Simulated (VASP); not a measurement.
# A VASP study of SiNi (PBE + U): structure first, properties next

Aim: relax SiNi with PBE + U, compute its properties on that cell and hold them against experiment. The steps: full relaxation (PBE + U), second relaxation, single point with fields (PBE + U), bands along the symmetry lines (PBE + U), density of states (PBE + U), zone-centre phonons (PBE + U) and self-consistent run (PBE + U), changed input. The start is a cell from a database of measured crystal structures.

Calculated with VASP 6.6.1; PBE, DFT+U (Ni d 4 eV), spin-polarised from a ferromagnetic start; plane waves and PAW (Si, Ni).

Experimental background.

For NiSi, orthorhombic Pnma (slow-cooled melt-grown crystal, powder pattern), “NiSi: New venue for antiferromagnetic spintronics” (2023, arxiv:2303.11387) gives, by powder XRD, Rietveld refinement: lattice constant a (a, Pnma setting) 5.178 Å [measurement temperature of the powder XRD not stated]; lattice constant b (b, Pnma setting) 3.331 Å [measurement temperature of the powder XRD not stated].

Report form: the programs' logs are mostly left out.

### 1. The starting structure

Before any relaxation, the start is as follows. It takes space group Pnma (No. 62, orthorhombic). The conventional cell has a = 5.173 Å, b = 3.338 Å, c = 5.605 Å, α = 90.00°, β = 90.00°, γ = 90.00°. Si has 6 Ni at 2.28 to 2.40 Å nearest. Nearest to Ni lie 6 Si at 2.28 to 2.40 Å. Farther neighbours are not listed.

### 2. Full relaxation (PBE + U)

The start need not lie at this functional's minimum. ISIF = 3 frees volume, shape and positions, and EDIFFG sets the threshold on forces and stress at which the search stops. PBE, the usual starting point, adds the gradient of the density. A Hubbard U penalises fractional filling of the localised shell, which semilocal functionals favour.

Contents of INCAR:

```
SYSTEM = SiNi
PREC = Accurate
ENCUT = 400
EDIFF = 1E-06
NELM = 100
ISMEAR = 0
SIGMA = 0.05
LREAL = .FALSE.
ALGO = Normal
GGA = PE
NBANDS = 43
ISPIN = 2
MAGMOM = 0 0 0 0 1 1 1 1
LDAU = .TRUE.
LDAUTYPE = 2
LDAUL = -1 2
LDAUU = 0 4
LDAUJ = 0 0
LDAUPRINT = 1
LASPH = .TRUE.
LMAXMIX = 4
LORBIT = 11
LWAVE = .FALSE.
LCHARG = .FALSE.
KPAR = 4
IBRION = 2
NSW = 60
ISIF = 3
EDIFFG = -0.01
```

Contents of POSCAR:

```
SiNi
1.0
    5.1731000000      0.0000000000      0.0000000000
    0.0000000000      3.3381000000      0.0000000000
    0.0000000000      0.0000000000      5.6049000000
Si Ni
4 4
Direct
    0.3212800000      0.7500000000      0.0825000000
    0.1787200000      0.2500000000      0.5825000000
    0.8212800000      0.7500000000      0.4175000000
    0.6787200000      0.2500000000      0.9175000000
    0.0077900000      0.2500000000      0.1875200000
    0.4922100000      0.7500000000      0.6875200000
    0.5077900000      0.2500000000      0.3124800000
    0.9922100000      0.7500000000      0.8124800000
```

Contents of KPOINTS:

```
Automatic mesh
0
Gamma
5 7 4
0 0 0
```

The projector-augmented-wave data sets are Si and Ni (PBE family, release 64).

On the command line:

```console
> mpirun -np 4 vasp_std
```

Elapsed: 3.4 min, on 4 MPI ranks of AMD EPYC 9R45, shared host; peak memory 1.1 GiB.

The moments of the start collapse, so the state is non-magnetic; other starts or orders were not tried. The k-mesh is coarse for a metal. A U on the itinerant d states of such a compound is hard to justify; it moves the bands at the Fermi level. The run keeps the 8 symmetry operations of its start, so it cannot find a distortion of lower symmetry.

Relaxation path:

```tsv
step	energy less that of the first step (eV)	largest force (eV/Å)	pressure (GPa)	volume (Å³)
1	0.0000	0.1050	-4.59	96.79
2	-0.0104	0.0992	4.60	92.01
3	-0.0408	0.0814	0.14	94.17
4	-0.0429	0.0522	0.14	94.20
5	-0.0438	0.0297	-0.09	94.24
6	-0.0443	0.0145	0.11	94.15
7	-0.0443	0.0139	0.32	94.11
8	-0.0444	0.0261	-0.11	94.30
9	-0.0445	0.0207	0.03	94.22
10	-0.0445	0.0219	0.06	94.23
11	-0.0444	0.0239	-0.08	94.26
12	-0.0445	0.0213	0.03	94.24
13	-0.0445	0.0115	-0.05	94.25
14	-0.0445	0.0091	-0.08	94.27
```

```tsv
conventional cell, symmetrised	before	after	change
a (Å)	5.173	5.097	-1.5 %
b (Å)	3.338	3.330	-0.3 %
c (Å)	5.605	5.554	-0.9 %
volume (Å³/atom)	12.10	11.78	-2.6 %
```

The atoms that moved most (Å, as changes of fractional coordinates times the final cell):

```tsv
atom	dx	dy	dz	length
Si4	0.008	0.000	-0.012	0.014
Si3	-0.008	0.000	-0.012	0.014
Si2	0.008	0.000	0.012	0.014
Si1	-0.008	0.000	0.012	0.014
Ni5	0.006	0.000	0.005	0.008
Ni7	0.006	0.000	-0.005	0.008
Ni8	-0.006	0.000	-0.005	0.008
Ni6	-0.006	0.000	0.005	0.008
```

Final coordinates:

```xyz
8
Lattice="5.0973 0.0000 0.0000 0.0000 3.3297 0.0000 0.0000 0.0000 5.5541" Properties=species:S:1:pos:R:3 pbc="T T T"
Si    1.6293    2.4973    0.4698
Si    0.9194    0.8324    3.2469
Si    4.1780    2.4973    2.3072
Si    3.4680    0.8324    5.0843
Ni    0.0460    0.8324    1.0469
Ni    2.5027    2.4973    3.8240
Ni    2.5946    0.8324    1.7302
Ni    5.0513    2.4973    4.5072
```

Numbers from this step:

```
electrons                       : 56
bands                           : 43
irreducible k-points            : 36
symmetry operations             : 8
free energy (TOTEN)             : -37.98 eV
Fermi energy                    : 10.47 eV
pressure                        : -0.07885 GPa
metallic                        : yes
SCF cycles over all ionic steps : 95
```

The spin moment in the PAW sphere vanishes on all atoms.

It ends with a largest force of 0.009 eV/Å and a pressure of -0.08 GPa. The volume lies -2.6 % from that of the database's start, which holds the thermal and zero-point expansion of its experiment.

### 3. Second relaxation

The basis stayed that of the start cell while the cell moved. A rerun from the cell reached resets it; the error of the finite cutoff stays.

INCAR is that of step 2.

Contents of POSCAR:

```
SiNi
1.0
    5.0973192583      0.0000000000      0.0000000000
    0.0000000000      3.3296991100      0.0000000000
    0.0000000000      0.0000000000      5.5541322251
Si Ni
4 4
Direct
    0.3196370317      0.7500000000      0.0845919784
    0.1803629683      0.2500000000      0.5845919784
    0.8196370317      0.7500000000      0.4154080216
    0.6803629683      0.2500000000      0.9154080216
    0.0090184236      0.2500000000      0.1884898832
    0.4909815764      0.7500000000      0.6884898832
    0.5090184236      0.2500000000      0.3115101168
    0.9909815764      0.7500000000      0.8115101168
```

KPOINTS is that of step 2.

On the command line:

```console
> mpirun -np 4 vasp_std
```

Run time: 52 s. Hardware: 4 MPI ranks; peak memory 1.1 GiB.

Little changed from the start: no atom moved by 0.005 Å and no cell edge by 0.1 %.

Numbers from this step:

```
free energy (TOTEN)             : -37.97 eV
Fermi energy                    : 10.49 eV
pressure                        : 0.04582 GPa
SCF cycles over all ionic steps : 26
```

It ends with a largest force of 0.008 eV/Å and a pressure of 0.05 GPa. The volume moved by only 0.09 %, so the volume is settled.

### 4. Single point with fields (PBE + U)

The relaxed cell gets a fresh self-consistent run, on a basis set for its own volume, to fix the density and to check the remaining stress.

Edit INCAR of step 3 so:

```diff
@@ -23,7 +23,5 @@
 LWAVE = .FALSE.
-LCHARG = .FALSE.
-KPAR = 4
-IBRION = 2
-NSW = 60
-ISIF = 3
-EDIFFG = -0.01
+LCHARG = .TRUE.
+ISIF = 2
+LELF = .TRUE.
+LVHAR = .TRUE.
```

Contents of POSCAR:

```
SiNi
1.0
    5.0957306510      0.0000000000      0.0000000000
    0.0000000000      3.3289699023      0.0000000000
    0.0000000000      0.0000000000      5.5518932341
Si Ni
4 4
Direct
    0.3196846289      0.7500000000      0.0846332102
    0.1803153711      0.2500000000      0.5846332102
    0.8196846289      0.7500000000      0.4153667898
    0.6803153711      0.2500000000      0.9153667898
    0.0089896361      0.2500000000      0.1884741012
    0.4910103639      0.7500000000      0.6884741012
    0.5089896361      0.2500000000      0.3115258988
    0.9910103639      0.7500000000      0.8115258988
```

KPOINTS is that of step 3.

On the command line:

```console
> mpirun -np 4 vasp_std
```

Wall time 33 s (4 MPI ranks); peak memory 0.55 GiB; 1.9 min of CPU time.

With spin, VASP writes an ELF for each channel.

This step gave:

- SCF cycles: 15
- bands: 44
- pressure: 0.04626 GPa

Valence electrons inside each PAW sphere by angular momentum. Sphere charges, by row:

```tsv
atom	s (e)	p (e)	d (e)	tot (e)
Si1	0.764	0.848	0	1.612
Si2	0.764	0.848	0	1.612
Si3	0.764	0.848	0	1.612
Si4	0.764	0.848	0	1.612
Ni5	0.497	0.639	8.663	9.799
Ni6	0.497	0.639	8.663	9.799
Ni7	0.497	0.639	8.663	9.799
Ni8	0.497	0.639	8.663	9.799
```

ELF of down spins in the ac plane at fractional y = 0.250, with atoms of Si and Ni within 0.2 Å of it. It is the smooth field of the valence electrons, not physical close to the nuclei.

Values, 15 rows by 14 columns, each cell a mean:
```
0.24 0.18 0.15 0.10 0.08 0.14 0.34 0.50 0.34 0.14 0.26 0.61 0.67 0.43
0.26 0.20 0.16 0.11 0.08 0.14 0.35 0.53 0.37 0.16 0.23 0.55 0.63 0.43
0.31 0.35 0.35 0.27 0.20 0.21 0.36 0.59 0.59 0.43 0.40 0.54 0.51 0.36
0.48 0.58 0.54 0.47 0.42 0.35 0.34 0.47 0.57 0.54 0.46 0.41 0.34 0.34
0.59 0.59 0.42 0.39 0.54 0.52 0.36 0.31 0.35 0.34 0.26 0.19 0.21 0.36
0.53 0.37 0.16 0.22 0.55 0.63 0.43 0.26 0.20 0.16 0.10 0.08 0.14 0.35
0.51 0.35 0.15 0.27 0.62 0.66 0.42 0.24 0.18 0.15 0.10 0.08 0.14 0.34
0.60 0.64 0.55 0.59 0.69 0.51 0.27 0.19 0.19 0.19 0.19 0.17 0.22 0.38
0.47 0.62 0.68 0.66 0.53 0.32 0.13 0.07 0.15 0.22 0.25 0.28 0.29 0.34
0.27 0.33 0.40 0.45 0.32 0.18 0.02 0.00 0.04 0.18 0.25 0.30 0.25 0.24
0.07 0.12 0.21 0.27 0.24 0.15 0.02 0.00 0.03 0.16 0.24 0.25 0.20 0.11
0.00 0.03 0.16 0.24 0.26 0.20 0.12 0.08 0.13 0.21 0.28 0.24 0.14 0.02
0.00 0.04 0.18 0.25 0.30 0.25 0.24 0.28 0.34 0.41 0.46 0.33 0.18 0.02
0.08 0.15 0.22 0.25 0.28 0.29 0.34 0.48 0.62 0.68 0.67 0.54 0.33 0.14
0.19 0.19 0.19 0.18 0.17 0.22 0.38 0.60 0.64 0.54 0.59 0.69 0.52 0.27
```
Columns run along a (5.1 Å), rows up along c (5.6 Å). Atoms in or near the plane, at fractional coordinates: Si at (0.18, 0.58), Si at (0.68, 0.92), Ni at (0.01, 0.19), Ni at (0.51, 0.31).

Electrostatic potential energy in the ac plane at fractional y = 0.250, with atoms of Si and Ni within 0.2 Å of it. With pseudopotentials it is smooth inside the atoms' cores, unlike the true potential.

Values in eV, 15 rows by 14 columns, each cell a mean:
```
  1   2   2   3   2   1  -2 -16 -64 -93 -85 -41  -7   0
  2   2   2   2   2   2  -2 -16 -62 -91 -84 -41  -7   0
  1   0  -1  -1   1   1   0  -7 -30 -52 -45 -18  -4   1
 -2  -7 -12 -10  -5   0   1  -2  -6 -11 -10  -4   0   1
 -8 -31 -54 -47 -19  -4   1   1   0  -1   0   1   1   0
-16 -63 -91 -85 -41  -7   0   2   2   2   2   2   1  -2
-16 -63 -92 -84 -40  -7   0   1   2   2   3   2   1  -2
 -7 -28 -50 -43 -17  -6  -5  -6  -3   0   2   2   1  -1
 -3  -6  -9  -8  -6 -10 -28 -40 -23  -6   0   1   1   0
-10  -7  -3  -1  -4 -21 -69 -88 -58 -15  -1   1  -2  -7
-49 -29  -8  -1  -3 -22 -71 -90 -60 -16  -2  -1 -10 -34
-90 -61 -16  -2  -1 -10 -33 -47 -27  -7  -1  -3 -22 -72
-87 -57 -15  -1   1  -1  -6  -9  -7  -3  -1  -4 -21 -68
-38 -22  -6   0   1   1   0  -3  -7 -10  -9  -6 -10 -27
 -6  -3   0   2   2   1  -1  -7 -29 -51 -44 -18  -6  -5
```
Columns run along a (5.1 Å; values clipped at the 3rd and 97th percentile), rows up along c (5.6 Å). Atoms in or near the plane, at fractional coordinates: Si at (0.18, 0.58), Si at (0.68, 0.92), Ni at (0.01, 0.19), Ni at (0.51, 0.31).

Valence density in the ac plane at fractional y = 0.250, with atoms of Si and Ni within 0.2 Å of it. It is the smooth field of the valence electrons, not physical close to the nuclei.

Values in e/Å³, 15 rows by 14 columns, each cell a mean:
```
 0  0  0  0  0  0  0  0  0  0  0  0  0  0
 0  0  0  0  0  0  0  0  0  0  0  0  0  0
 0  0  0  0  0  0  0  0  0  0  0  0  0  0
 0  0  0  0  0  0  0  0  0  0  0  0  0  0
 0  0  0  0  0  0  0  0  0  0  0  0  0  0
 0  0  0  0  0  0  0  0  0  0  0  0  0  0
 0  0  0  0  0  0  0  0  0  0  0  0  0  0
 0  0  0  0  0  0  0  0  0  0  0  0  0  0
 0  0  0  0  0  1  2  3  2  0  0  0  0  0
 1  1  0  0  0  2  7 10  5  1  0  0  0  1
 4  2  1  0  0  2  7 11  6  1  0  0  1  3
11  6  1  0  0  1  3  4  2  1  0  0  2  7
10  5  1  0  0  0  1  1  1  0  0  0  2  6
 3  2  0  0  0  0  0  0  0  0  0  0  1  2
 0  0  0  0  0  0  0  0  0  0  0  0  0  0
```
Columns run along a (5.1 Å), rows up along c (5.6 Å). Atoms in or near the plane, at fractional coordinates: Si at (0.18, 0.58), Si at (0.68, 0.92), Ni at (0.01, 0.19), Ni at (0.51, 0.31).

In this run the pressure is 0.05 GPa, small enough to go on.

### 5. Bands along the symmetry lines (PBE + U)

Levels along the symmetry lines show where the bands peak and cross; KPOINTS_OPT computes them in the converged potential.

Edit INCAR of step 4 so:

```diff
@@ -10,3 +10,3 @@
 GGA = PE
-NBANDS = 43
+NBANDS = 55
 ISPIN = 2
@@ -23,5 +23,3 @@
 LWAVE = .FALSE.
-LCHARG = .TRUE.
-ISIF = 2
-LELF = .TRUE.
-LVHAR = .TRUE.
+LCHARG = .FALSE.
+KPAR = 4
```

POSCAR is that of step 4.

KPOINTS is that of step 4.

Contents of KPOINTS_OPT:

```
Line mode
12
Line-mode
Reciprocal
  0.00000000   0.00000000   0.00000000 GAMMA
  0.00000000  -0.50000000   0.00000000 X

  0.00000000  -0.50000000   0.00000000 X
 -0.50000000  -0.50000000   0.00000000 S

 -0.50000000  -0.50000000   0.00000000 S
 -0.50000000   0.00000000   0.00000000 Y

 -0.50000000   0.00000000   0.00000000 Y
  0.00000000   0.00000000   0.00000000 GAMMA

  0.00000000   0.00000000   0.00000000 GAMMA
  0.00000000   0.00000000  -0.50000000 Z

  0.00000000   0.00000000  -0.50000000 Z
  0.00000000  -0.50000000  -0.50000000 U

  0.00000000  -0.50000000  -0.50000000 U
 -0.50000000  -0.50000000  -0.50000000 R

 -0.50000000  -0.50000000  -0.50000000 R
 -0.50000000   0.00000000  -0.50000000 T

 -0.50000000   0.00000000  -0.50000000 T
  0.00000000   0.00000000  -0.50000000 Z

 -0.50000000   0.00000000   0.00000000 Y
 -0.50000000   0.00000000  -0.50000000 T

  0.00000000  -0.50000000  -0.50000000 U
  0.00000000  -0.50000000   0.00000000 X

 -0.50000000  -0.50000000   0.00000000 S
 -0.50000000  -0.50000000  -0.50000000 R
```

On the command line:

```console
> mpirun -np 4 vasp_std
```

It took 1.9 min on 4 MPI ranks; peak memory 1.7 GiB; 6.6 min of CPU time.

This step gave:

```
bands    : 55
pressure : 0.03887 GPa
```

Both spin channels agree. The electronic bands at the labelled points (eV, zero at the Fermi level; # counts the bands kept):

```tsv
point	#25	#26	#27	#28	#29	#30	#31	#32
Γ	-1.97	-1.37	-1.14	-0.87	0.68	1.27	3.59	4.21
0.45 of the way	-2.11	-1.29	-1.18	-0.77	0.50	0.78	1.63	1.65
X	-2.28	-2.28	-1.41	-1.41	-0.80	-0.80	2.19	2.19
0.55 of the way	-2.12	-2.12	-1.84	-1.84	0.11	0.11	1.04	1.04
S	-1.96	-1.96	-1.96	-1.96	0.48	0.48	0.48	0.48
0.45 of the way	-1.75	-1.75	-1.30	-1.30	1.49	1.49	1.82	1.82
Y	-2.31	-2.31	1.16	1.16	1.31	1.31	3.97	3.97
0.55 of the way	-2.22	-1.79	-0.86	-0.26	1.92	2.09	3.02	4.18
Γ	-1.97	-1.37	-1.14	-0.87	0.68	1.27	3.59	4.21
0.55 of the way	-1.75	-1.60	-1.17	-0.07	1.09	2.21	2.46	3.50
Z	-1.59	-1.59	-0.28	-0.28	1.13	1.13	3.44	3.44
0.45 of the way	-1.67	-1.67	-1.00	-1.00	0.38	0.38	2.79	2.79
U	-2.35	-2.35	-1.94	-1.94	0.16	0.16	1.33	1.33
0.55 of the way	-2.34	-2.34	-2.32	-2.32	1.48	1.48	2.27	2.27
R	-2.32	-2.32	-2.32	-2.32	2.74	2.74	2.74	2.74
0.55 of the way	-1.00	-1.00	-0.04	-0.04	0.76	0.76	1.46	1.46
T	-0.86	-0.86	0.83	0.83	2.49	2.49	2.95	2.95
0.55 of the way	-1.04	-1.04	-0.25	-0.25	1.50	1.50	2.95	2.95
Z	-1.59	-1.59	-0.28	-0.28	1.13	1.13	3.44	3.44
jump to Y	-2.31	-2.31	1.16	1.16	1.31	1.31	3.97	3.97
0.55 of the way	-1.78	-1.78	1.16	1.16	1.79	1.79	3.29	3.29
T	-0.86	-0.86	0.83	0.83	2.49	2.49	2.95	2.95
jump to U	-2.35	-2.35	-1.94	-1.94	0.16	0.16	1.33	1.33
0.45 of the way	-2.32	-2.32	-1.74	-1.74	-0.29	-0.29	1.60	1.60
X	-2.28	-2.28	-1.41	-1.41	-0.80	-0.80	2.19	2.19
jump to S	-1.96	-1.96	-1.96	-1.96	0.48	0.48	0.48	0.48
```

Of the projections kept (Si, Ni), the largest for each band there; the rest of the weight can lie on other orbitals:

```tsv
point	#25	#26	#27	#28	#29	#30	#31	#32
Γ	Ni 0.79	Ni 0.93	Ni 0.84	Si 0.54	Ni 0.83	Ni 0.72	Si 0.55	Si 0.51
X	Ni 0.85	Ni 0.85	Ni 0.80	Ni 0.80	Ni 0.92	Ni 0.92	Ni 0.73	Ni 0.73
S	Ni 0.92	Ni 0.92	Ni 0.92	Ni 0.92	Ni 0.81	Ni 0.81	Ni 0.81	Ni 0.81
Y	Ni 1.00	Ni 1.00	Ni 0.65	Ni 0.65	Ni 0.59	Ni 0.59	Si 0.55	Si 0.55
Γ	Ni 0.79	Ni 0.93	Ni 0.84	Si 0.54	Ni 0.83	Ni 0.72	Si 0.55	Si 0.51
Z	Ni 0.86	Ni 0.86	Ni 0.79	Ni 0.79	Ni 0.60	Ni 0.60	Si 0.50	Si 0.50
```

There is no gap at this level.

Of the bands kept, 4 cross the Fermi level on this path.

### 6. Density of states (PBE + U)

Here the states are counted by energy and projected on the atoms. The mesh is finer than in the run before.

Edit INCAR of step 5 so:

```diff
@@ -5,3 +5,3 @@
 NELM = 100
-ISMEAR = 0
+ISMEAR = -5
 SIGMA = 0.05
@@ -25 +25,2 @@
 KPAR = 4
+NEDOS = 2001
```

POSCAR is that of step 5.

Contents of KPOINTS:

```
Automatic mesh
0
Gamma
7 10 6
0 0 0
```

On the command line:

```console
> mpirun -np 4 vasp_std
```

The job ended after 2.3 min (4 MPI ranks; peak memory 2 GiB; 7.2 min of CPU time).

With tetrahedra the forces and stress of a metal are not exact derivatives of the energy.

Numbers from this step:

| Quantity | Value |
| --- | --- |
| SCF cycles | 17 |
| irreducible k-points | 96 |
| free energy (TOTEN) | -37.94 eV |
| Fermi energy | 10.53 eV |
| pressure | 0.1017 GPa |
| DOS at the Fermi level | 1.804 states/eV/cell |

(Part 1 of 2 ends here.)

[Lines on the potential files, build, host, timing and source positions are cut from VASP's logs without a mark.]

[Logs are printed without paths, hosts, clocks, repeated set-up lines and the standing remarks that a program may print on its own settings, such as how far it seeks lower states.]

[Hosts, paths, dates, database ids (printed as entryN), source tags and the programs' standing remarks are cut or masked in the printed files.]

[A measured line is paired with the nearest computed mode of its activity, which favours agreement.]

[In band tables of VASP the shares of atoms and orbitals are scaled to a sum of 1 inside the atoms' spheres.]
